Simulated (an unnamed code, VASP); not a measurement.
# B2O3 (Cmc2_1): VASP beside the unnamed code, part 2 of 2

One calculation is typed for both programs; each brings its own data sets. How far apart do they land? The cell is taken from a series of runs on this material, whose earlier steps may have relaxed, scaled, displaced or heated it; both programs get it as it stands.

VASP 6.6.1 and the unnamed code.

So far. Step 2 (VASP: single point, PBE0 form with 30 % exact exchange): The run ends at a pressure of -2.56 GPa, with forces up to 0.042 eV/Å.

### Step 3. The unnamed code: single point, PBE0 form with 30 % exact exchange

Level of this step: the unnamed code beside VASP: Kohn-Sham DFT, plane waves, PBE0 form with 30 % exact exchange (unnamed code).

The unnamed code runs on its PAW soft_1 files.

The same cell, functional and mesh now go to the unnamed code.

Contents of input.yaml:

```yaml
crystal:
  lattice:
    - [3.91218343, -2.311757205, 0.0]
    - [3.91218343, 2.311757205, 0.0]
    - [0.0, 0.0, 4.133926875]
  atoms:
    - { symbol: B, position: [0.008102880255839, 0.3231151472647, 0.5676482034861] }
    - { symbol: B, position: [0.9918971197442, 0.6768848527353, 0.06764820348611] }
    - { symbol: B, position: [0.3231151472647, 0.008102880255839, 0.06764820348611] }
    - { symbol: B, position: [0.6768848527353, 0.9918971197442, 0.5676482034861] }
    - { symbol: O, position: [0.7596527460384, 0.2403472539616, 0.5041975629946] }
    - { symbol: O, position: [0.2403472539616, 0.7596527460384, 0.004197562994579] }
    - { symbol: O, position: [0.9180044678565, 0.6596312873399, 0.4165545150166] }
    - { symbol: O, position: [0.08199553214345, 0.3403687126601, 0.9165545150166] }
    - { symbol: O, position: [0.6596312873399, 0.9180044678565, 0.9165545150166] }
    - { symbol: O, position: [0.3403687126601, 0.08199553214345, 0.4165545150166] }
basis:
  ecutwfc: 420.0
  ecutrho_ratio: 4
  xc_grid: 2
  fft_grid_basis: typed
  precision: f64
kpoints:
  mp_grid: { grid: [2, 2, 2] }
  band_path: { path: [VBM, CBM], npoints: 1 }
hamiltonian:
  xc: { preset: pbe0, exx: 0.3 }
  pseudopotentials:
    kind: paw
    paw: { folder: soft_1, B: "soft_1/B.paw", O: "soft_1/O.paw" }
scf:
  max_iter: 60
  occupations: { method: fixed }
output:
  forces: true
checkpoint:
  write: "../host.hyb2.run"
  compress: false
  write_wavefunctions: true
  write_every: 100000
```

The run is started by

```bash
$ dft run input.yaml --threads 8 --pin off --max-ram 17899MiB --backend cpu --events-out ev --progress --plain --runs-dir out
```

Numbers of over 12 decimals in the logs are rounded to 6 here.

The program printed:

```text
Engine: dft, aarch64-unknown-linux-gnu
Pseudopotentials: kind: paw
Pseudopotential: B, paw, valence charge 3, recommended cutoff 420 eV (normal), soft_1/B.paw
Pseudopotential: O, paw, valence charge 6, recommended cutoff 420 eV (normal), soft_1/O.paw
Functional definition: unnamed
  parameter a_1 = 0.3
  exchange = (1 - a_1)*pbe_x + a_1*exact_x
  correlation = pbe_c
davidson cushion auto → on  (no smearing: the cushion is to keep the highest requested band from converging to the state above it; pin scf.eigensolver.cushion to override)
Crystal: 10 atoms, lattice volume = 74.775 Å³
Basis set: ecut = 420 eV, 1467 PW (Γ), exchange–correlation on 64×64×60 points (8 copies of the dense FFT grid, shifted against one another)
Bands: 34, of which v1, the nominal top of the filled ones, is band 24 counted from 1 (23 counted from 0)
Symmetry: 4 space group operations
Space group: Cmc21 (ITA 36), of the structure as read, at distance tolerance 4.2e-5 Å
k-points: 6 of 8
Non-local potential: B, projectors of the file, l = 0: 2, l = 1: 2, l = 2: 1
Non-local potential: O, projectors of the file, l = 0: 2, l = 1: 2, l = 2: 1
PAW form: soft (Blöchl's): semilocal exchange-correlation on the pseudo side does not see the compensation charge
PAW frozen core: B, regenerated for the run's functional, and the local potential with it (the file was generated under x = pbe(κ = 0.804, μ = 0.219515), c = pbe(β = 0.066725))
PAW frozen core: O, regenerated for the run's functional, and the local potential with it (the file was generated under x = pbe(κ = 0.804, μ = 0.219515), c = pbe(β = 0.066725))
PAW one-centre angular grid: B, 110 points (default); XC on 64 Gauss nodes
PAW one-centre angular grid: O, 110 points (default); XC on 64 Gauss nodes
Initial density: superposition of atomic densities (chi_scale 0.1, normalization cell, long waves kept (reshape's long-wave potential 0.03 eV rms))
Initial wavefunctions: pseudopotential atomic-orbital guess
Functional: x = pbe(κ = 0.804, μ = 0.219515), c = pbe(β = 0.066725), warm-up for x = 0.7 pbe(κ = 0.804, μ = 0.219515) + 0.3 exact, c = pbe(β = 0.066725)
SCF iter   1: F=—  HF=-4039.799088 eV  |F-HF|=—  |Δ(HF+E_count)|=         —  Δρ=1.40e-1  dr2=1.10e1  ethr=1.00e-1  ⟨swp⟩=4.5  Hψ=739  notcnv=0
preconditioner: auto → none  [insulator: Δε(μ)=9.783 eV  Ē_g=20.286 eV  n_scr=20 (ndim 8)  ℏωp=29.8 eV  f_vac=0.009]
SCF iter   2: F=—  HF=-4036.995061 eV  |F-HF|=—  |Δ(HF+E_count)|=    2.80e0  Δρ=6.10e-2  dr2=1.17e0  ethr=2.29e-2  ⟨swp⟩=3.0  Hψ=549  notcnv=0
SCF iter   3: F=—  HF=-4036.797494 eV  |F-HF|=—  |Δ(HF+E_count)|=   1.98e-1  Δρ=2.26e-2  dr2=1.81e-1  ethr=2.43e-3  ⟨swp⟩=3.2  Hψ=525  notcnv=0  defer=1
SCF iter   4: F=—  HF=-4036.836601 eV  |F-HF|=—  |Δ(HF+E_count)|=   3.91e-2  Δρ=1.15e-2  dr2=6.79e-2  ethr=3.76e-4  ⟨swp⟩=3.2  Hψ=538  notcnv=0
iter 5 solved again at ethr=3.62e-6 eV; its pass at ethr=1.41e-4 eV (dr2=1.74e-3 eV) is discarded
SCF iter   5: F=-4036.824634 eV  HF=-4036.824636 eV  |F-HF|=2.91e-6  |Δ(HF+E_count)|=   1.20e-2  Δρ=1.89e-3  dr2=1.58e-3  ethr=3.62e-6  ⟨swp⟩=4.0  Hψ=1081  notcnv=0
eigensolver tolerance schedule: the retry pair's looser diagonalisation over-reported the residual by 0.10 of it (diagonalisation noise at 0.10 of the residual, at the tolerance the schedule requests for it); recorded, not acted on — ethr = c·dr2/N_el stays at c = 1.0e-1
SCF 1 stopped early in 5 iterations: F = -4036.824634 eV  dr2 = 1.58e-3
  greatest PAW one-centre occupation: 0.860 electrons in one spin orbital (limit 2), on the O atom at site 5 (counted from 0), in its partial waves of l = 0
Initial density: handed on by an earlier stage of this run
Initial wavefunctions: those handed on with the density
Functional: x = 0.7 pbe(κ = 0.804, μ = 0.219515) + 0.3 exact, c = pbe(β = 0.066725)
Frozen-core exchange: fock
SCF iter   1: F=—  HF=-4037.738919 eV  |F-HF|=—  |Δ(HF+E_count)|=         —  Δρ=1.25e-2  dr2=7.54e-2  ethr=3.29e-5  ⟨swp⟩=6.8  Hψ=945  notcnv=0
preconditioner: auto → none  [insulator: Δε(μ)=11.970 eV  Ē_g=23.892 eV  n_scr=20 (ndim 8)  ℏωp=29.8 eV  f_vac=0.052]
SCF iter   2: F=—  HF=-4037.711953 eV  |F-HF|=—  |Δ(HF+E_count)|=   2.70e-2  Δρ=5.52e-3  dr2=1.22e-2  ethr=3.29e-5  ⟨swp⟩=3.0  Hψ=579  notcnv=0
SCF iter   3: F=—  HF=-4037.738551 eV  |F-HF|=—  |Δ(HF+E_count)|=   2.66e-2  Δρ=1.36e-3  dr2=1.24e-3  ethr=1.78e-5  ⟨swp⟩=3.7  Hψ=596  notcnv=0
SCF iter   4: F=—  HF=-4037.738162 eV  |F-HF|=—  |Δ(HF+E_count)|=   3.89e-4  Δρ=8.64e-5  dr2=6.29e-5  ethr=2.13e-6  ⟨swp⟩=3.0  Hψ=543  notcnv=0
SCF iter   5: F=—  HF=-4037.738632 eV  |F-HF|=—  |Δ(HF+E_count)|=   4.70e-4  Δρ=2.03e-4  dr2=2.31e-5  ethr=7.92e-9  ⟨swp⟩=6.3  Hψ=914  notcnv=0  defer=2
SCF iter   6: F=-4037.738624 eV  HF=-4037.738625 eV  |F-HF|=1.38e-6  |Δ(HF+E_count)|=   7.22e-6  Δρ=1.86e-5  dr2=1.69e-6  ethr=7.92e-9  ⟨swp⟩=4.0  Hψ=691  notcnv=0
SCF 2 stopped early in 6 iterations: F = -4037.738624 eV  dr2 = 1.69e-6
  Residual-converged pass: ⟨swp⟩=3.0  Hψ=484  notcnv=0  max |occ|·‖R‖ = 5.3e-6 eV (tolerance 6.7e-6 eV)  dr2=1.68e-6  dr2_onsite=7.66e-9  max |Δocc| = 0.0e0
  greatest PAW one-centre occupation: 0.865 electrons in one spin orbital (limit 2), on the O atom at site 5 (counted from 0), in its partial waves of l = 0
hybrid outer 1: dexx = +3.460e-2 eV, tail = 7.92e-5 eV
Frozen-core exchange: fock
SCF iter   1: F=—  HF=-4037.739297 eV  |F-HF|=—  |Δ(HF+E_count)|=         —  Δρ=8.81e-5  dr2=2.47e-6  ethr=8.25e-7  ⟨swp⟩=4.2  Hψ=509  notcnv=0
preconditioner: auto → none  [insulator: Δε(μ)=12.007 eV  Ē_g=23.862 eV  n_scr=20 (ndim 8)  ℏωp=29.8 eV  f_vac=0.058]
SCF iter   2: F=—  HF=-4037.739299 eV  |F-HF|=—  |Δ(HF+E_count)|=   2.02e-6  Δρ=4.45e-5  dr2=8.45e-7  ethr=4.71e-9  ⟨swp⟩=5.5  Hψ=762  notcnv=0  defer=4
SCF iter   3: F=—  HF=-4037.739299 eV  |F-HF|=—  |Δ(HF+E_count)|=   1.91e-7  Δρ=1.10e-5  dr2=3.45e-8  ethr=1.61e-9  ⟨swp⟩=3.0  Hψ=488  notcnv=0
SCF iter   4: F=—  HF=-4037.739299 eV  |F-HF|=—  |Δ(HF+E_count)|=   1.31e-7  Δρ=5.94e-6  dr2=1.99e-8  ethr=5.49e-11  ⟨swp⟩=5.7  Hψ=732  notcnv=0  defer=4
SCF iter   5: F=-4037.739299 eV  HF=-4037.739299 eV  |F-HF|=1.87e-10  |Δ(HF+E_count)|=   6.98e-9  Δρ=6.21e-7  dr2=6.56e-10  ethr=3.94e-11  ⟨swp⟩=3.0  Hψ=519  notcnv=0
SCF 3 converged in 5 iterations: F = -4037.739299 eV  dr2 = 6.56e-10
  Residual-converged pass: ⟨swp⟩=3.0  Hψ=493  notcnv=0  max |occ|·‖R‖ = 9.1e-7 eV (tolerance 9.9e-7 eV)  dr2=6.12e-10  dr2_onsite=9.69e-12  max |Δocc| = 0.0e0
hybrid outer 2: dexx = +1.645e-6 eV, tail = 3.78e-8 eV, Δε = 2.26e-3 eV (about 5.60e-5 eV left of the loop's levels), ΔF = 1.07e-3 eV/Å (tail 3.71e-4)
NSCF: frozen V_eff on 52 k-points
NSCF: frozen V_eff on 52 k-points
[...]
hybrid SCF converged: 2 outer / 11 inner (+5 warm-up), last move |dexx| = 1.65e-6 eV, tail = 3.78e-8 eV
Stability not checked: this state was not tested for a lower state beside it, because the functional holds exact exchange (a hybrid, or Hartree-Fock), whose exchange loop this test does not read (fock_operator; see scf.lower_state_search)
Free energy (F): -4037.739300 eV
Frozen-core exchange: fock
Harris-Foulkes:  -4037.739300 eV  (|F-HF|=1.87e-10)
Internal energy: -4037.739300 eV  (E = F + TS)
E sigma→0 (E₀):  -4037.739300 eV
Fermi energy:    3.640563 eV
--- Per-component energies (eV) ---
  E_band       = -244.952406
  E_kinetic    = 1233.427920
  E_local      = -2424.725133  (includes V_loc(G=0)·N_el)
  E_nonlocal   = 340.387015
  E_hartree    = 861.780845
  E_xc         = -407.821358
  E_vxc        = -510.867829  (∫ρ·V_xc dr)
  E_exx        = -193.572205  (= α·E_x^exact, valence–valence)
  E_paw        = -1256.084858  (= ΣΔE_a)
  E_vpaw       = -219.595309  (= ΣTr[D̂ρ^β])
  E_aug_tail   = 0.004864  (compensation charges beyond the density's cutoff)
  E_ewald      = -2190.893045
  E_core_change = -0.243347  (= ΣΔE_core)
  E_smearing   = -0.000000  (= −TS)
  E_closure    = 0.000001  (closes the sum)
  Σ components = -4037.739300   (vs F -4037.739300, Δ=0.00e0)
--- Forces (eV/Å), atoms counted from 1 ---
  atom   1  B     -0.02792304     0.01718105    -0.00571468
  atom   2  B      0.02792304    -0.01718105    -0.00571468
  atom   3  B     -0.02792304    -0.01718105    -0.00571468
  atom   4  B      0.02792304     0.01718105    -0.00571468
  atom   5  O      0.00000000    -0.04756915     0.02748894
  atom   6  O      0.00000000     0.04756915     0.02748894
  atom   7  O     -0.01882973    -0.01023171    -0.00805676
  atom   8  O      0.01882973     0.01023171    -0.00805676
  atom   9  O     -0.01882973     0.01023171    -0.00805676
  atom  10  O      0.01882973    -0.01023171    -0.00805676
  max |Σ_I F_I| component: 1.08e-4 eV/Å
--- Band table (eV; the first three rows and the last of 6) ---
  k-point 0: bands = [... 20 lower, 2.2486, 3.0985, 3.4567, 3.4885, 15.6470, 16.4818, 17.0555, 17.8972, ... 2 higher]
  k-point 1: bands = [... 20 lower, 2.9174, 2.9174, 3.6406, 3.6406, 16.2294, 16.2294, 17.9746, 17.9746, ... 2 higher]
  k-point 2: bands = [... 20 lower, 2.2583, 2.9583, 3.2725, 3.4157, 16.9574, 16.9872, 17.1718, 17.8421, ... 2 higher]
  k-point 5: bands = [... 20 lower, 2.2738, 2.2738, 3.1799, 3.1799, 16.7429, 16.7429, 16.9093, 16.9093, ... 2 higher]
  guard bands above this table: 4 of the run's 34 bands. The solve was not asked for them (output.publish_guard_bands: true or output.eigenvalues: true publishes all)
```

It took 2 min on 8 threads of Arm Neoverse V2, shared host; peak memory 0.58 GiB.

The column dr2 measures how far the density is from self-consistency, as an energy; F and HF (Harris–Foulkes) agree once it is small.

### Step 4. Differences

Known differences besides the potentials themselves: exact exchange at q = 0 is treated differently, which shows on coarse meshes; VASP keeps PBE cores, the unnamed code makes them for the functional; fixed occupations in the unnamed code, narrow Gaussian smearing in VASP; the cutoff is 420 eV in the unnamed code and 520 eV in VASP; VASP takes a coarser grid for exact exchange (PRECFOCK = Fast). Total energies have different zeros and are not compared.

Compared:

| quantity | unnamed code | VASP | difference |
| --- | --- | --- | --- |
| gap on the k mesh (eV) | 12.006 | 12.050 | -0.044 |

Forces (eV/Å; atoms numbered as in POSCAR):

| atom | unnamed code x, y, z | VASP x, y, z |
| --- | --- | --- |
| B1 | -0.028, 0.017, -0.006 | 0.006, 0.038, -0.015 |
| B2 | 0.028, -0.017, -0.006 | -0.006, -0.038, -0.015 |
| B3 | -0.028, -0.017, -0.006 | 0.006, -0.038, -0.015 |
| B4 | 0.028, 0.017, -0.006 | -0.006, 0.038, -0.015 |
| O5 | 0.000, -0.048, 0.027 | 0.000, -0.035, 0.015 |
| O6 | 0.000, 0.048, 0.027 | 0.000, 0.035, 0.015 |
| O7 | -0.019, -0.010, -0.008 | -0.022, -0.013, 0.007 |
| O8 | 0.019, 0.010, -0.008 | 0.022, 0.013, 0.007 |
| O9 | -0.019, 0.010, -0.008 | -0.022, 0.013, 0.007 |
| O10 | 0.019, -0.010, -0.008 | 0.022, -0.013, 0.007 |

The forces differ by 17 meV/Å r.m.s., which is 82.2 % of the r.m.s. force of 0.020 eV/Å (both taken over all components). A gap on the mesh is an upper bound, since the band edges may lie between its points.

### Step 5. Results

| Item | Value |
| --- | --- |
| r.m.s. force difference (single point, PBE0 form with 30 % exact exchange) | 17 meV/Å |
| difference in gap on the k mesh (single point, PBE0 form with 30 % exact exchange) | -0.044 eV |

What this shows: The r.m.s. force difference is 17 meV/Å (single point, PBE0 form with 30 % exact exchange), beyond the 12 meV/Å picked in this series as the mark of a large difference. What causes the difference of the single point, PBE0 form with 30 % exact exchange pair stays open here. How closely two codes agree says nothing of how well the functional describes the real material.

[Lines on the potential files, build, host, timing and source positions are cut from VASP's logs without a mark.]

[Logs are printed without paths, hosts, clocks, repeated set-up lines and the standing remarks that a program may print on its own settings, such as how far it seeks lower states.]

[Hosts, paths, dates, database ids (printed as entryN), source tags and the programs' standing remarks are cut or masked in the printed files.]

[VASP runs that did not converge can be left out without a line of their own.]
